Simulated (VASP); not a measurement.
A run of VASP 6.6.1 is set up as follows.

The input POSCAR:

```
ScZn
1.0
    3.3340186900      0.0000000000      0.0000000000
    0.0000000000      3.3340186900      0.0000000000
    0.0000000000      0.0000000000      3.3340186900
Sc Zn
1 1
Direct
    0.0000000000      0.0000000000      0.0000000000
    0.5000000000      0.5000000000      0.5000000000
```

File INCAR.step1:

```
PREC = Accurate
ENCUT = 520
ISMEAR = -1
SIGMA = 0.08
LREAL = F
LASPH = T
NELM = 80
NBANDS = 18
GGA = PE
ALGO = Normal
EDIFF = 1E-4
LWAVE = T
LCHARG = F
```

Contents of INCAR.step2:

```
PREC = Accurate
ENCUT = 520
EDIFF = 1E-6
ISMEAR = -1
SIGMA = 0.08
LREAL = F
LASPH = T
NELM = 80
ALGO = Normal
ISIF = 2
LWAVE = F
LCHARG = F
METAGGA = R2SCAN
LMIXTAU = T
NBANDS = 18
ISTART = 1
```

KPOINTS

```
regular mesh
0
Gamma
  12 12 12
```

Potentials or basis: VASP PAW PBE potentials, release 64 (Sc_sv, Zn).

The run is started by

```console
$ cat potpaw_PBE.64/Sc_sv/POTCAR potpaw_PBE.64/Zn/POTCAR > POTCAR
$ cp INCAR.step1 INCAR
$ mpirun -np 1 vasp_std > vasp.out
$ cp INCAR.step2 INCAR
$ mpirun -np 1 vasp_std > vasp.out
```

Q: Estimate the band gap on the k mesh.

A: None (metal or under the smearing width).

Q: Estimate the pressure.

A: 0.1 GPa.

Caveat: the PAW data sets were made with another functional, which shifts forces and pressure a little.

Timing: the r2SCAN single point behind this (2 atoms in its input) took 2.2 min on one MPI rank of AMD EPYC 9R45 (Zen 5). The host was shared with other jobs.
